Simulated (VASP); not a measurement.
# CrTe2 in VASP: notebook, part 2 of 2

VASP 6.6.1. Earlier steps stand in the parts before.

## (3) Relaxation of cell and atoms, PBE+D3(BJ), collinear spin, ferromagnetic start

This run uses another cell than the first one, of 39.64 Å³/atom, 0.928 times its volume.

Contents of INCAR:

```
PREC = Accurate
ENCUT = 600
EDIFF = 1E-7
ISMEAR = 0
SIGMA = 0.03
LREAL = F
LASPH = T
NELM = 150
ALGO = Normal
ISIF = 3
LWAVE = F
LCHARG = F
ISPIN = 2
MAGMOM = 0 0 0 0 0 0 0 0 3 3 3 3
LORBIT = 11
LMAXMIX = 4
GGA = PE
IVDW = 12
IBRION = 2
NSW = 90
EDIFFG = -0.005
AMIX = 0.2
BMIX = 1E-4
AMIX_MAG = 0.8
BMIX_MAG = 1E-4
LATTICE_CONSTRAINTS = .TRUE. .TRUE. .FALSE.
LUSENCCL = F
```

Contents of KPOINTS:

```
regular mesh
0
Gamma
  9 9 1
```

Contents of POSCAR:

```
CrTe2                                   
1.0
    3.7210430050     -0.0000000002      0.0000000000
   -1.8605214978      3.2225177742      0.0000000000
    0.0000000000      0.0000000000     39.6720939700
  Te              Cr            
     8     4
Direct
     0.3333333300000021    0.6666666599999971    0.2336295426315683
     0.6666666699999979    0.3333333400000029    0.3141174260778454
     0.3333333300000021    0.6666666599999971    0.3852390692729470
     0.6666666699999979    0.3333333400000029    0.4642989660038699
     0.3333333300000021    0.6666666599999971    0.5357010339961306
     0.6666666699999979    0.3333333400000029    0.6147609307270530
     0.3333333300000021    0.6666666599999971    0.6858825739221546
     0.6666666699999979    0.3333333400000029    0.7663704573684317
     0.0000000000000000    0.0000000000000000    0.2741313913971620
     0.0000000000000000    0.0000000000000000    0.4248179031606750
     0.0000000000000000    0.0000000000000000    0.5751820968393249
     0.0000000000000000    0.0000000000000000    0.7258686086028379
```

Potentials or basis: VASP PAW PBE potentials, release 64 (Te, Cr_pv).

Command:

```
$ cat potpaw_PBE.64/Te/POTCAR potpaw_PBE.64/Cr_pv/POTCAR > POTCAR
$ mpirun -np 1 vasp_std > vasp.out
```

OUTCAR:

```text
PREC = Accurate
   ENCUT = 600
   EDIFF = 1E-7
   ISMEAR = 0
   LREAL = F
   LASPH = T
   NELM = 150
   ISIF = 3
   ISPIN = 2
   LORBIT = 11
   GGA = PE
   IVDW = 12
   IBRION = 2
   NSW = 90
   EDIFFG = -0.005
   AMIX = 0.2
   AMIX_MAG = 0.8
 IVDW          = 12

 ion  position               nearest neighbor table
   1  0.333  0.667  0.234-   9 2.68   9 2.68   9 2.68
   2  0.667  0.333  0.314-   9 2.67   9 2.67   9 2.67   3 3.55   3 3.55   3 3.55
   3  0.333  0.667  0.385-  10 2.66  10 2.66  10 2.66   2 3.55   2 3.55   2 3.55
   4  0.667  0.333  0.464-  10 2.66  10 2.66  10 2.66   5 3.56   5 3.56   5 3.56
   5  0.333  0.667  0.536-  11 2.66  11 2.66  11 2.66   4 3.56   4 3.56   4 3.56
   6  0.667  0.333  0.615-  11 2.66  11 2.66  11 2.66   7 3.55   7 3.55   7 3.55
   7  0.333  0.667  0.686-  12 2.67  12 2.67  12 2.67   6 3.55   6 3.55   6 3.55
   8  0.667  0.333  0.766-  12 2.68  12 2.68  12 2.68
   9  0.000  0.000  0.274-   2 2.67   2 2.67   2 2.67   1 2.68   1 2.68   1 2.68
  10  0.000  0.000  0.425-   4 2.66   4 2.66   4 2.66   3 2.66   3 2.66   3 2.66
  11  0.000  0.000  0.575-   5 2.66   5 2.66   5 2.66   6 2.66   6 2.66   6 2.66
  12  0.000  0.000  0.726-   7 2.67   7 2.67   7 2.67   8 2.68   8 2.68   8 2.68

  LATTYP: Found a hexagonal cell.
 ALAT       =     3.7210430050
 C/A-ratio  =    10.6615521284

  Lattice vectors:

 A1 = (   3.7210430050,  -0.0000000002,   0.0000000000)
 A2 = (  -1.8605214978,   3.2225177742,   0.0000000000)
 A3 = (   0.0000000000,   0.0000000000,  39.6720939700)

Analysis of symmetry for initial positions (statically):
=====================================================================
 Subroutine PRICEL returns:
 Original cell was already a primitive cell.

 Routine SETGRP: Setting up the symmetry group for a
 hexagonal supercell.

 Subroutine GETGRP returns: Found 12 space group operations
 (whereof 12 operations were pure point group operations)
 out of a pool of 24 trial point group operations.

The static configuration has the point symmetry D_3d.

Analysis of symmetry for dynamics (positions and initial velocities):
=====================================================================
 Subroutine PRICEL returns:
 Original cell was already a primitive cell.

 Routine SETGRP: Setting up the symmetry group for a
 hexagonal supercell.

 Subroutine GETGRP returns: Found 12 space group operations
 (whereof 12 operations were pure point group operations)
 out of a pool of 24 trial point group operations.

The dynamic configuration has the point symmetry D_3d.

Analysis of structural, dynamic, and magnetic symmetry:
=====================================================================
 Subroutine PRICEL returns:
 Original cell was already a primitive cell.

 Routine SETGRP: Setting up the symmetry group for a
 hexagonal supercell.

 Subroutine GETGRP returns: Found 12 space group operations
 (whereof 12 operations were pure point group operations)
 out of a pool of 24 trial point group operations.

The overall configuration has the point symmetry D_3d.

 Subroutine INISYM returns: Found 12 space group operations
 (whereof 12 operations are pure point group operations),
 and found     1 'primitive' translations

----------------------------------------------------------------------------------------

                                     Primitive cell

  volume of cell :     475.7131

  direct lattice vectors                    reciprocal lattice vectors
     3.721043005 -0.000000000  0.000000000     0.268741855  0.155158182 -0.000000000
    -1.860521498  3.222517774  0.000000000     0.000000000  0.310316364 -0.000000000
     0.000000000  0.000000000 39.672093970    -0.000000000 -0.000000000  0.025206635

  length of vectors
     3.721043005  3.721043006 39.672093970     0.310316364  0.310316364  0.025206635

  position of ions in fractional coordinates (direct lattice)
     0.333333330  0.666666660  0.233629543
     0.666666670  0.333333340  0.314117426
[... 108 lines left out ...]
   LORBIT       =     11    0 simple, 1 ext, 2 COOP (PROOUT), +10 PAW based schemes
   GGA     = PE    functional components
   LHFCALC =     F    Hartree Fock is set to
   AEXX    =    0.0000 exact exchange contribution
   IVDW    =    12    specifies the selected vdW correction
   LEPSILON=     F    determine dielectric tensor
   LRPA    =     F    only Hartree local field effects (RPA)
 conjugate gradient relaxation of ions
 spin polarized calculation
 Gauss-broadening in eV      SIGMA  =   0.03
  energy-cutoff  :      600.00
  volume of cell :      475.71
 maximum number of plane-waves:     15981
 NGX is ok and might be reduce to    30
   NGX = 15   NGY = 15   NGZ =159

--------------------------------------- Ionic step        1  -------------------------------------------

 number of electron      95.9999977 magnetization      11.7601390

 number of electron      95.9999977 magnetization       9.4913068

 Free energy of the ion-electron system (eV)
  ---------------------------------------------------
  ext. energy  EPLUGINS =         0.00000000
  ---------------------------------------------------
  free energy    TOTEN  =       -65.20664897 eV

  energy without entropy =      -65.20250676  energy(sigma->0) =      -65.20457786

------------------------ aborting loop because EDIFF is reached ----------------------------------------

 Edisp (eV)   -6.03445

 E8    (eV) :    -2.7792
[... 135 lines left out ...]
  FREE ENERGIE OF THE ION-ELECTRON SYSTEM (eV)
  ---------------------------------------------------
  free  energy   TOTEN  =       -71.2411200829 eV

  energy  without entropy=      -71.2369679211  energy(sigma->0) =      -71.23904400

[... ionic steps 4 to 8 ...]

--------------------------------------- Ionic step        9  -------------------------------------------

 number of electron      95.9999976 magnetization       9.5042901

------------------------ aborting loop because EDIFF is reached ----------------------------------------
[... 95 lines left out ...]
--------------------------------------- Ionic step       11  -------------------------------------------

 number of electron      95.9999976 magnetization       9.5052659

 Free energy of the ion-electron system (eV)
  ---------------------------------------------------
  ext. energy  EPLUGINS =         0.00000000
  ---------------------------------------------------
  free energy    TOTEN  =       -65.21130426 eV

  energy without entropy =      -65.20709619  energy(sigma->0) =      -65.20920022

 E-fermi :   2.5419     XC(G=0):  -6.5700

 val. band max:        2.5121446995   @ k =   0.3333   0.0000   0.0000
 cond. band min:       2.5429054594   @ k =   0.3333   0.1111   0.0000
 fundamental gap:      0.0307607600
 Fermi energy:         2.5418793382

 spin component 1

 k-point     1 :       0.0000    0.0000    0.0000
  band No.  band energies     occupation
      1     -41.3049      1.00000
      2     -41.3049      1.00000
      3     -41.2993      1.00000
      4     -41.2993      1.00000
      5     -41.2993      1.00000
      6     -41.2993      1.00000
[... 745 lines left out ...]
     59       3.9115      0.00000
     60       3.9115      0.00000
 Fermi energy:         2.5418793382

 spin component 2

 k-point     1 :       0.0000    0.0000    0.0000
  band No.  band energies     occupation
      1     -38.7285      1.00000
      2     -38.7285      1.00000
      3     -38.6412      1.00000
      4     -38.6412      1.00000
      5     -38.6412      1.00000
      6     -38.6412      1.00000
[... 745 lines left out ...]
     59       5.1336      0.00000
     60       5.1336      0.00000
 [bands above 60 left out]

------------------------ aborting loop because EDIFF is reached ----------------------------------------

 Edisp (eV)   -6.02993

 E8    (eV) :    -2.7772
[... 35 lines left out ...]
  FREE ENERGIE OF THE ION-ELECTRON SYSTEM (eV)
  ---------------------------------------------------
  free  energy   TOTEN  =       -71.2412351414 eV

  energy  without entropy=      -71.2370270747  energy(sigma->0) =      -71.23913111

 reached required accuracy - stopping structural energy minimisation

 total charge

# of ion       s       p       d       tot
------------------------------------------
    1        1.385   1.969   0.038   3.393
    2        1.387   1.968   0.047   3.402
    3        1.389   1.963   0.049   3.401
    4        1.388   1.967   0.049   3.403
    5        1.388   1.967   0.049   3.403
    6        1.389   1.963   0.049   3.401
    7        1.387   1.968   0.047   3.402
    8        1.385   1.969   0.038   3.393
    9        0.286   6.246   4.163  10.695
   10        0.290   6.251   4.190  10.731
   11        0.290   6.251   4.190  10.731
   12        0.286   6.246   4.163  10.695
--------------------------------------------------
tot         12.250  40.729  17.072  70.051

 magnetization (x)

# of ion       s       p       d       tot
------------------------------------------
    1       -0.005  -0.167   0.005  -0.167
    2       -0.005  -0.172   0.006  -0.171
    3       -0.004  -0.153   0.006  -0.152
    4       -0.004  -0.155   0.006  -0.153
    5       -0.004  -0.155   0.006  -0.153
    6       -0.004  -0.153   0.006  -0.152
    7       -0.005  -0.172   0.006  -0.171
    8       -0.005  -0.167   0.005  -0.167
    9        0.042   0.022   2.608   2.671
   10        0.042   0.022   2.575   2.639
   11        0.042   0.022   2.575   2.639
   12        0.042   0.022   2.608   2.671
--------------------------------------------------
tot          0.130  -1.207  10.412   9.335
```

Run time: 26 min. Hardware: 1 × NVIDIA H100 80GB with 1 thread of AMD EPYC 7R13 (Zen 3), shared host; peak memory 2 GiB.

What came out:

| Property | Result |
| --- | --- |
| Free energy | -71.2412 eV |
| Relaxed volume | 39.69 Å³/atom |
| Relaxed cell | a = 3.723 Å, b = 3.723 Å, c = 39.672 Å, α = 90.00°, β = 90.00°, γ = 120.00° |
| Space group after relaxing (to 0.05 Å) | P-3m1 (No. 164) |
| Energy gained by relaxing | 0.0 meV/atom |
| Ionic steps | 11 |
| Largest force after relaxing | 0.004 eV/Å |
| Band gap on the k mesh | none (metal or under the smearing width) |
| Net moment | 9.51 μB per cell |
| Site moments | Te -0.17, -0.15; Cr +2.67, +2.64 μB |
| Valence electrons inside the program's atomic spheres | Te 3.39, 3.40; Cr 10.70, 10.73 |
| Dispersion energy per atom | -0.502 eV |

Forces in eV/Å, atoms in the order of the input:
```
Te   0.000  0.000  0.003
Te   0.000  0.000 -0.002
Te   0.000  0.000  0.001
Te   0.000  0.000  0.000
Te   0.000  0.000  0.000
Te   0.000  0.000 -0.001
Te   0.000  0.000  0.002
Te   0.000  0.000 -0.003
Cr   0.000  0.000  0.004
Cr   0.000  0.000  0.002
Cr   0.000  0.000 -0.002
Cr   0.000  0.000 -0.004
```

Step by step:
| step | energy change (eV) | largest force (eV/Å) | pressure (GPa) | volume (Å³) |
| --- | --- | --- | --- | --- |
| 1 | 0.0000 | 0.0071 | -0.01 | 475.71 |
| 2 | 0.0000 | 0.0094 | -0.03 | 475.94 |
| 3 | 0.0000 | 0.0102 | -0.04 | 476.00 |
| 4 | 0.0000 | 0.0078 | -0.03 | 476.03 |
| 5 | -0.0001 | 0.0118 | -0.02 | 476.11 |
| 6 | -0.0001 | 0.0084 | -0.02 | 476.13 |
| 7 | -0.0001 | 0.0066 | -0.02 | 476.14 |
| 8 | -0.0001 | 0.0152 | -0.02 | 476.17 |
| 9 | -0.0001 | 0.0107 | -0.02 | 476.15 |
| 10 | -0.0001 | 0.0055 | -0.03 | 476.24 |
| 11 | -0.0001 | 0.0037 | -0.04 | 476.27 |

Final structure:
```xyz
12
Lattice="3.7232 0.0000 0.0000 -1.8616 3.2244 0.0000 0.0000 0.0000 39.6721" Properties=species:S:1:pos:R:3 pbc="T T T"
Te    0.0000    2.1496    9.2746
Te    1.8616    1.0748   12.4640
Te    0.0000    2.1496   15.2796
Te    1.8616    1.0748   18.4154
Te    0.0000    2.1496   21.2567
Te    1.8616    1.0748   24.3925
Te    0.0000    2.1496   27.2081
Te    1.8616    1.0748   30.3975
Cr    0.0000    0.0000   10.8797
Cr    0.0000    0.0000   16.8494
Cr    0.0000    0.0000   22.8227
Cr    0.0000    0.0000   28.7924
```

Levels at points of the mesh, in eV from the Fermi level:
Spin up:
| k point | band 51 | band 52 | band 53 | band 54 | band 55 | band 56 |
| --- | --- | --- | --- | --- | --- | --- |
| (0.00, 0.00, 0.00) | 1.06 | 1.30 | 1.30 | 1.34 | 1.36 | 1.36 |
Spin down:
```tsv
k point	band 42	band 43	band 44	band 45	band 46	band 47
(0.00, 0.00, 0.00)	1.07	1.10	1.10	1.17	1.17	1.19
```

Caveat: only a ferromagnetic start was run, and an antiferromagnetic order may lie lower in energy.
